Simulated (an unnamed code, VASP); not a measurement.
# Al2O3 (Corundum) in two plane-wave programs, part 2 of 2

Wanted: the spread between two codes on one cell, functional and k mesh. The cell is taken from a series of runs on this material, whose earlier steps may have relaxed, scaled, displaced or heated it; both programs get it as it stands.

VASP 6.6.1 and the unnamed code.

So far. Step 2 (VASP: single point, LDA, pair 1): The run ends at a pressure of -3.53 GPa, with forces up to 0.084 eV/Å.

**5. VASP: single point, LDA, pair 2**

Level of this step: LDA; plane waves and PAW (Al, O) (VASP).

A single point takes one fixed geometry, so differences don't come from the geometry; what else differs is listed under the comparison. The cell compared in this pair holds 88.70 Å³, against 84.57 Å³ for the pair before.

Input file INCAR:

```
SYSTEM = Al2O3
PREC = Accurate
ENCUT = 520
EDIFF = 1E-06
NELM = 120
ISMEAR = 0
SIGMA = 0.01
LREAL = .FALSE.
ALGO = Normal
GGA = PW92
NBANDS = 34
LORBIT = 11
LWAVE = .FALSE.
LCHARG = .FALSE.
ISIF = 2
LASPH = .TRUE.
GGA_COMPAT = .FALSE.
EFERMI = MIDGAP
KPAR = 2
```

Input file POSCAR:

```
Al2O3
1.0
    2.3976501670      1.3842839693      4.4541599196
   -2.3976501670      1.3842839693      4.4541599196
    0.0000000000     -2.7685679386      4.4541599197
Al O
4 6
Direct
    0.0000000000      0.0000000000      0.0000000000
    0.5000000000      0.5000000000      0.5000000000
    0.6936178942      0.6936178942      0.6936178942
    0.3063821058      0.3063821058      0.3063821058
    0.3962899200      0.1077812259      0.7210914213
    0.8922187741      0.2789085787      0.6037100800
    0.2789085787      0.6037100800      0.8922187741
    0.7210914213      0.3962899200      0.1077812259
    0.1077812259      0.7210914213      0.3962899200
    0.6037100800      0.8922187741      0.2789085787
```

Input file KPOINTS:

```
Automatic mesh
0
Gamma
4 4 4
0 0 0
```

The projector-augmented-wave data sets are Al and O (LDA family, release 64).

The run is started by

```bash
> mpirun -np 2 vasp_std
```

Numbers of over 12 decimals in the logs are rounded to 6 here.

Output:

```text
[banner, memory and clock lines left out]
running    2 mpi-ranks, on    1 nodes
[...]
[... a notice as in an earlier step ...]

 LDA part: xc-table for (Slater(with rela. corr.)+PW92), standard interpolation
 POSCAR, INCAR and KPOINTS ok, starting setup
[...]
entering main loop
       N       E                     dE             d eps       ncg     rms          rms(c)
DAV:   1     0.221964499762E+03    0.22196E+03   -0.25103E+04   960   0.133E+03
DAV:   2    -0.778651293019E+02   -0.29983E+03   -0.28956E+03  1212   0.291E+02
DAV:   3    -0.907749659783E+02   -0.12910E+02   -0.12860E+02  1232   0.620E+01
DAV:   4    -0.908848062711E+02   -0.10984E+00   -0.10976E+00  1168   0.655E+00
[...]
DAV:  12    -0.823211843853E+02   -0.18988E-05   -0.16733E-05  1168   0.258E-02    0.926E-03
DAV:  13    -0.823211831366E+02    0.12487E-05   -0.58244E-06  1088   0.142E-02    0.800E-04
DAV:  14    -0.823211831487E+02   -0.12057E-07   -0.97959E-08   584   0.200E-03
   1 F= -.82321183E+02 E0= -.82321183E+02  d E =0.000000E+00
```

Hardware: 2 MPI ranks of AMD EPYC 9R14 (Zen 4), shared host.

Parts of OUTCAR (step 5):

```text
  Total       -1.6954781     -1.6954781     -1.5773169      0.0000000      0.0000000     -0.0000000
  in kB      -30.6249012    -30.6249012    -28.4905913      0.0000001      0.0000000     -0.0000000
  external PRESSURE =     -29.9134646 kB  Pullay stress =       0.0000000 kB

 POSITION                                       TOTAL-FORCE (eV/Angst)
 -----------------------------------------------------------------------------------
      0.00000      0.00000      0.00000         0.000000     -0.000000      0.000000
      0.00000      0.00000      6.68124         0.000000     -0.000000      0.000000
      0.00000      0.00000      9.26846         0.000000     -0.000000     -0.023258
      0.00000      0.00000      4.09402         0.000000     -0.000000      0.023258
      0.69174     -1.29861      5.45707        -0.077791      0.065188     -0.076266
      1.47050     -0.05024      7.90541        -0.095350     -0.034775      0.076266
     -0.77876     -1.24837      7.90541         0.017559      0.099963      0.076266
      0.77876      1.24837      5.45707        -0.017559     -0.099963     -0.076266
     -1.47050      0.05024      5.45707         0.095350      0.034775     -0.076266
     -0.69174      1.29861      7.90541         0.077791     -0.065188      0.076266
 -----------------------------------------------------------------------------------
    total drift:                                0.000000     -0.000000      0.000000

  FREE ENERGIE OF THE ION-ELECTRON SYSTEM (eV)
  ---------------------------------------------------
  free  energy   TOTEN  =       -82.3211831487 eV

  energy  without entropy=      -82.3211831487  energy(sigma->0) =      -82.32118315

[... 3 further parts left out ...]
[key lines of the parts left out:]
E-fermi :   8.1640
```

The run ends at a pressure of -2.99 GPa, with forces up to 0.13 eV/Å.

**6. The unnamed code: single point, LDA, pair 2**

The same cell, functional (in two slightly different forms) and mesh now go to the unnamed code.

The cell is taken from a series of runs on this material, whose earlier steps may have relaxed, scaled, displaced or heated it; both programs get it as it stands.

Input file input.yaml:

```yaml
crystal:
  lattice:
    - [2.397650167, 1.3842839693, 4.4541599196]
    - [-2.397650167, 1.3842839693, 4.4541599196]
    - [0.0, -2.7685679386, 4.4541599197]
  atoms:
    - { symbol: Al, position: [0.0, 0.0, 0.0] }
    - { symbol: Al, position: [0.5, 0.5, 0.5] }
    - { symbol: Al, position: [0.6936178942, 0.6936178942, 0.6936178942] }
    - { symbol: Al, position: [0.3063821058, 0.3063821058, 0.3063821058] }
    - { symbol: O, position: [0.39628992, 0.1077812259, 0.7210914213] }
    - { symbol: O, position: [0.8922187741, 0.2789085787, 0.60371008] }
    - { symbol: O, position: [0.2789085787, 0.60371008, 0.8922187741] }
    - { symbol: O, position: [0.7210914213, 0.39628992, 0.1077812259] }
    - { symbol: O, position: [0.1077812259, 0.7210914213, 0.39628992] }
    - { symbol: O, position: [0.60371008, 0.8922187741, 0.2789085787] }
kpoints:
  mp_grid: { grid: [4, 4, 4] }
hamiltonian:
  xc: lda
  pseudopotentials: { kind: paw, source: dft, frozen_core: stored }
scf:
  occupations: { method: fixed }
  lower_state_search: "off"
  convergence: { dr2_threshold: 1.0e-09 }
output:
  embedding: [{ level: hf }]
basis:
  ecutwfc: 1000
```

The run is started by

```bash
> dft run input.yaml --threads 24 --pin off --max-ram 44236MiB --backend cpu --events-out ev --progress --plain --runs-dir out
```

Output:

```text
[...]
Crystal: 10 atoms, lattice volume = 88.701 Å³
Basis set: ecut = 1000 eV, 6407 PW (Γ)
Bands: 50, of which v1, the nominal top of the filled ones, is band 40 counted from 1 (39 counted from 0)
Symmetry: 6 space group operations
[...]
k-points: 14 of 64
[...]
k-point 2: bands = [... 36 lower, 7.1950, 7.2976, 7.9719, 7.9742, 17.1896, 17.3314, 17.5500, 17.7076, ... 6 higher]
  k-point 13: bands = [... 36 lower, 7.3833, 7.3833, 8.1228, 8.1228, 16.4006, 16.4230, 18.5345, 19.4914, ... 6 higher]
[...]
hf on the whole cell: 40 occupied orbitals
[...]
E of the run      =    -12973.414802 eV
  E with the levels =    -13050.183124 eV; the forces and the stress are the run's own
[key lines of the parts left out:]
SCF converged after 9 iterations
Free energy (F): -12973.414802 eV
Fermi energy:    8.187461 eV
```

Elapsed: 68 s, on 24 threads of Intel Xeon 6975P-C (Granite Rapids), shared host; peak memory 2 GiB.

**7. Comparison**

What differs besides the data sets and the points named for the pairs above, as far as they apply: the data sets hold 80 valence electrons in the unnamed code (on PAW files that the input asks for by source) and 48 in VASP. Total energies have different zeros and are not compared.

The two programs side by side:

```csv
quantity,unnamed code,VASP,difference
gap on the k mesh (eV),6.019,6.022,-0.003
```

A gap on the mesh is an upper bound, since the band edges may lie between its points.

**8. The unnamed code: single point, r2SCAN**

With cell and atoms fixed, the geometry can't cause a difference; cores, projectors, grids and the points listed under the comparison can. The cell compared in this pair holds 84.57 Å³, against 88.70 Å³ for the pair before.

The cell is taken from a series of runs on this material, whose earlier steps may have relaxed, scaled, displaced or heated it; both programs get it as it stands.

Input file input.yaml:

```yaml
crystal:
  lattice:
    - [2.376146192, 1.3718686436, 4.3239347811]
    - [-2.376146192, 1.3718686436, 4.3239347811]
    - [0.0, -2.7437372872, 4.3239347811]
  atoms:
    - { symbol: Al, position: [0.3519541723, 0.3519541723, 0.3519541723] }
    - { symbol: Al, position: [0.1480458277, 0.1480458277, 0.1480458277] }
    - { symbol: Al, position: [0.6480458277, 0.6480458277, 0.6480458277] }
    - { symbol: Al, position: [0.8519541723, 0.8519541723, 0.8519541723] }
    - { symbol: O, position: [0.5564025971, 0.9435974029, 0.25] }
    - { symbol: O, position: [0.25, 0.5564025971, 0.9435974029] }
    - { symbol: O, position: [0.9435974029, 0.25, 0.5564025971] }
    - { symbol: O, position: [0.4435974029, 0.0564025971, 0.75] }
    - { symbol: O, position: [0.75, 0.4435974029, 0.0564025971] }
    - { symbol: O, position: [0.0564025971, 0.75, 0.4435974029] }
kpoints:
  mp_grid: { grid: [6, 6, 6] }
hamiltonian:
  xc: r2scan
scf:
  occupations: { method: fixed }
  n_extra_bands: 7
  lower_state_search: "off"
  convergence: { dr2_threshold: 1.0e-09 }
output:
  eigenvalues: true
basis:
  ecutwfc: 650
```

Output:

```text
[...]
Crystal: 10 atoms, lattice volume = 84.570 Å³
Basis set: ecut = 650 eV, 3197 PW (Γ), exchange–correlation on 180×180×180 points (64 copies of the dense FFT grid, shifted against one another)
Bands: 31, of which v1, the nominal top of the filled ones, is band 24 counted from 1 (23 counted from 0)
Symmetry: 12 space group operations
[...]
k-points: 32 of 216
[...]
--- Band table (eV; the first three rows and the last of 32) ---
  k-point 0: bands = [... 20 lower, 6.8801, 7.3562, 7.3562, 7.4092, 14.6010, 17.5770, 19.4264, 20.0711, ... 3 higher]
  k-point 1: bands = [... 20 lower, 6.6899, 7.0481, 7.3136, 7.3513, 15.2287, 18.0970, 18.9194, 19.6444, ... 3 higher]
  k-point 2: bands = [... 20 lower, 6.5265, 6.8332, 7.1604, 7.2085, 16.5695, 18.3407, 18.6166, 19.0419, ... 3 higher]
  k-point 31: bands = [... 20 lower, 7.0065, 7.0065, 7.0065, 7.0065, 17.0828, 17.0828, 19.6355, 19.6355, ... 3 higher]
[key lines of the parts left out:]
SCF converged after 9 iterations
Free energy (F): -5590.646751 eV
Fermi energy:    7.409203 eV
```

Run time: 1.3 s. Hardware: 24 threads of Intel Xeon 6975P-C (Granite Rapids), shared host; peak memory 1.5 GiB.

**9. VASP: single point, r2SCAN**

The same cell, functional and mesh now go to VASP, with its own data sets.

Input file INCAR:

```
SYSTEM = Al2O3
PREC = Accurate
ENCUT = 580
EDIFF = 1E-06
NELM = 120
ISMEAR = 0
SIGMA = 0.01
LREAL = .FALSE.
ALGO = Normal
METAGGA = R2SCAN
LASPH = .TRUE.
NBANDS = 34
LORBIT = 11
LWAVE = .FALSE.
LCHARG = .FALSE.
ISIF = 2
GGA_COMPAT = .FALSE.
EFERMI = MIDGAP
LMIXTAU = .TRUE.
KPAR = 2
```

Input file POSCAR:

```
Al2O3
1.0
    2.3761461920      1.3718686436      4.3239347811
   -2.3761461920      1.3718686436      4.3239347811
    0.0000000000     -2.7437372872      4.3239347811
Al O
4 6
Direct
    0.3519541723      0.3519541723      0.3519541723
    0.1480458277      0.1480458277      0.1480458277
    0.6480458277      0.6480458277      0.6480458277
    0.8519541723      0.8519541723      0.8519541723
    0.5564025971      0.9435974029      0.2500000000
    0.2500000000      0.5564025971      0.9435974029
    0.9435974029      0.2500000000      0.5564025971
    0.4435974029      0.0564025971      0.7500000000
    0.7500000000      0.4435974029      0.0564025971
    0.0564025971      0.7500000000      0.4435974029
```

Input file KPOINTS:

```
Automatic mesh
0
Gamma
6 6 6
0 0 0
```

The projector-augmented-wave data sets are Al and O (PBE family, release 64).

The run is started by

```bash
> mpirun -np 2 vasp_std
```

Output:

```text
[banner, memory and clock lines left out]
running    2 mpi-ranks, on    1 nodes
[...]
[... a notice as in an earlier step ...]

 LDA part: xc-table for (None), standard interpolation
 POSCAR, INCAR and KPOINTS ok, starting setup
[...]
entering main loop
       N       E                     dE             d eps       ncg     rms          rms(c)
DAV:   1     0.223639779670E+03    0.22364E+03   -0.27905E+04  2176   0.151E+03
DAV:   2    -0.103256056706E+03   -0.32690E+03   -0.31528E+03  2782   0.315E+02
DAV:   3    -0.117653303402E+03   -0.14397E+02   -0.14342E+02  2776   0.671E+01
DAV:   4    -0.117768331098E+03   -0.11503E+00   -0.11496E+00  2680   0.686E+00
[...]
DAV:  22    -0.962861614745E+02    0.78052E-05   -0.16170E-05  2468   0.235E-02    0.241E-02
DAV:  23    -0.962861597438E+02    0.17307E-05   -0.62351E-06  2612   0.153E-02    0.874E-03
DAV:  24    -0.962861605192E+02   -0.77546E-06   -0.81377E-07  1186   0.624E-03
   1 F= -.96286161E+02 E0= -.96286161E+02  d E =0.000000E+00
```

OUTCAR, selected parts (step 9):

```text
  Total        0.2593266      0.2593266      0.2503046      0.0000000      0.0000000      0.0000000
  in kB        4.9129410      4.9129410      4.7420194      0.0000000      0.0000000      0.0000000
  external PRESSURE =       4.8559671 kB  Pullay stress =       0.0000000 kB

 POSITION                                       TOTAL-FORCE (eV/Angst)
 -----------------------------------------------------------------------------------
      0.00000      0.00000      4.56548        -0.000000      0.000000     -0.030516
      0.00000      0.00000      1.92042        -0.000000      0.000000      0.030516
      0.00000      0.00000      8.40632        -0.000000      0.000000      0.030516
      0.00000      0.00000     11.05138        -0.000000      0.000000     -0.030516
     -0.92003      1.37187      7.56689        -0.016767      0.000000      0.000000
     -0.72806     -1.48270      7.56689         0.008384     -0.014521     -0.000000
      1.64809      0.11084      7.56689         0.008384      0.014521     -0.000000
      0.92003     -1.37187      5.40492         0.016767      0.000000     -0.000000
      0.72806      1.48270      5.40492        -0.008384      0.014521     -0.000000
     -1.64809     -0.11084      5.40492        -0.008384     -0.014521     -0.000000
 -----------------------------------------------------------------------------------
    total drift:                                0.000000     -0.000000      0.000000

  FREE ENERGIE OF THE ION-ELECTRON SYSTEM (eV)
  ---------------------------------------------------
  free  energy   TOTEN  =       -96.2861605192 eV

  energy  without entropy=      -96.2861605192  energy(sigma->0) =      -96.28616052

[... 3 further parts left out ...]
[key lines of the parts left out:]
E-fermi :   9.3984
```

The run ends at a pressure of 0.49 GPa, with forces up to 0.031 eV/Å.

**10. Comparison**

What differs besides the data sets and the points named for the pairs above, as far as they apply: VASP keeps PBE cores, the unnamed code makes them for the functional; the cutoff is 650 eV in the unnamed code and 580 eV in VASP. Total energies have different zeros and are not compared.

Both answers:

```csv
quantity,unnamed code,VASP,difference
gap on the k mesh (eV),7.192,7.211,-0.019
```

A gap on the mesh is an upper bound, since the band edges may lie between its points.

**11. What came out**

- difference in gap on the k mesh (single point, LDA, pair 1): -0.0044 eV
- difference in gap on the k mesh (single point, LDA, pair 2): -0.0030 eV
- difference in gap on the k mesh (single point, r2SCAN): -0.019 eV

The difference in gap on the k mesh is -0.019 eV (single point, r2SCAN), within the 0.08 eV picked in this series as the mark of a large difference. The data sets hold unlike numbers of valence electrons (80 in the unnamed code and 48 in VASP), so part of the differences may come from the potentials. 5 further pairs of this series are not shown here. How closely two codes agree says nothing of how well the functional describes the real material.

[Lines on the potential files, build, host, timing and source positions are cut from VASP's logs without a mark.]

[Logs are printed without paths, hosts, clocks, repeated set-up lines and the standing remarks that a program may print on its own settings, such as how far it seeks lower states.]

[Hosts, paths, dates, database ids (printed as entryN), source tags and the programs' standing remarks are cut or masked in the printed files.]

[VASP runs that did not converge can be left out without a line of their own.]
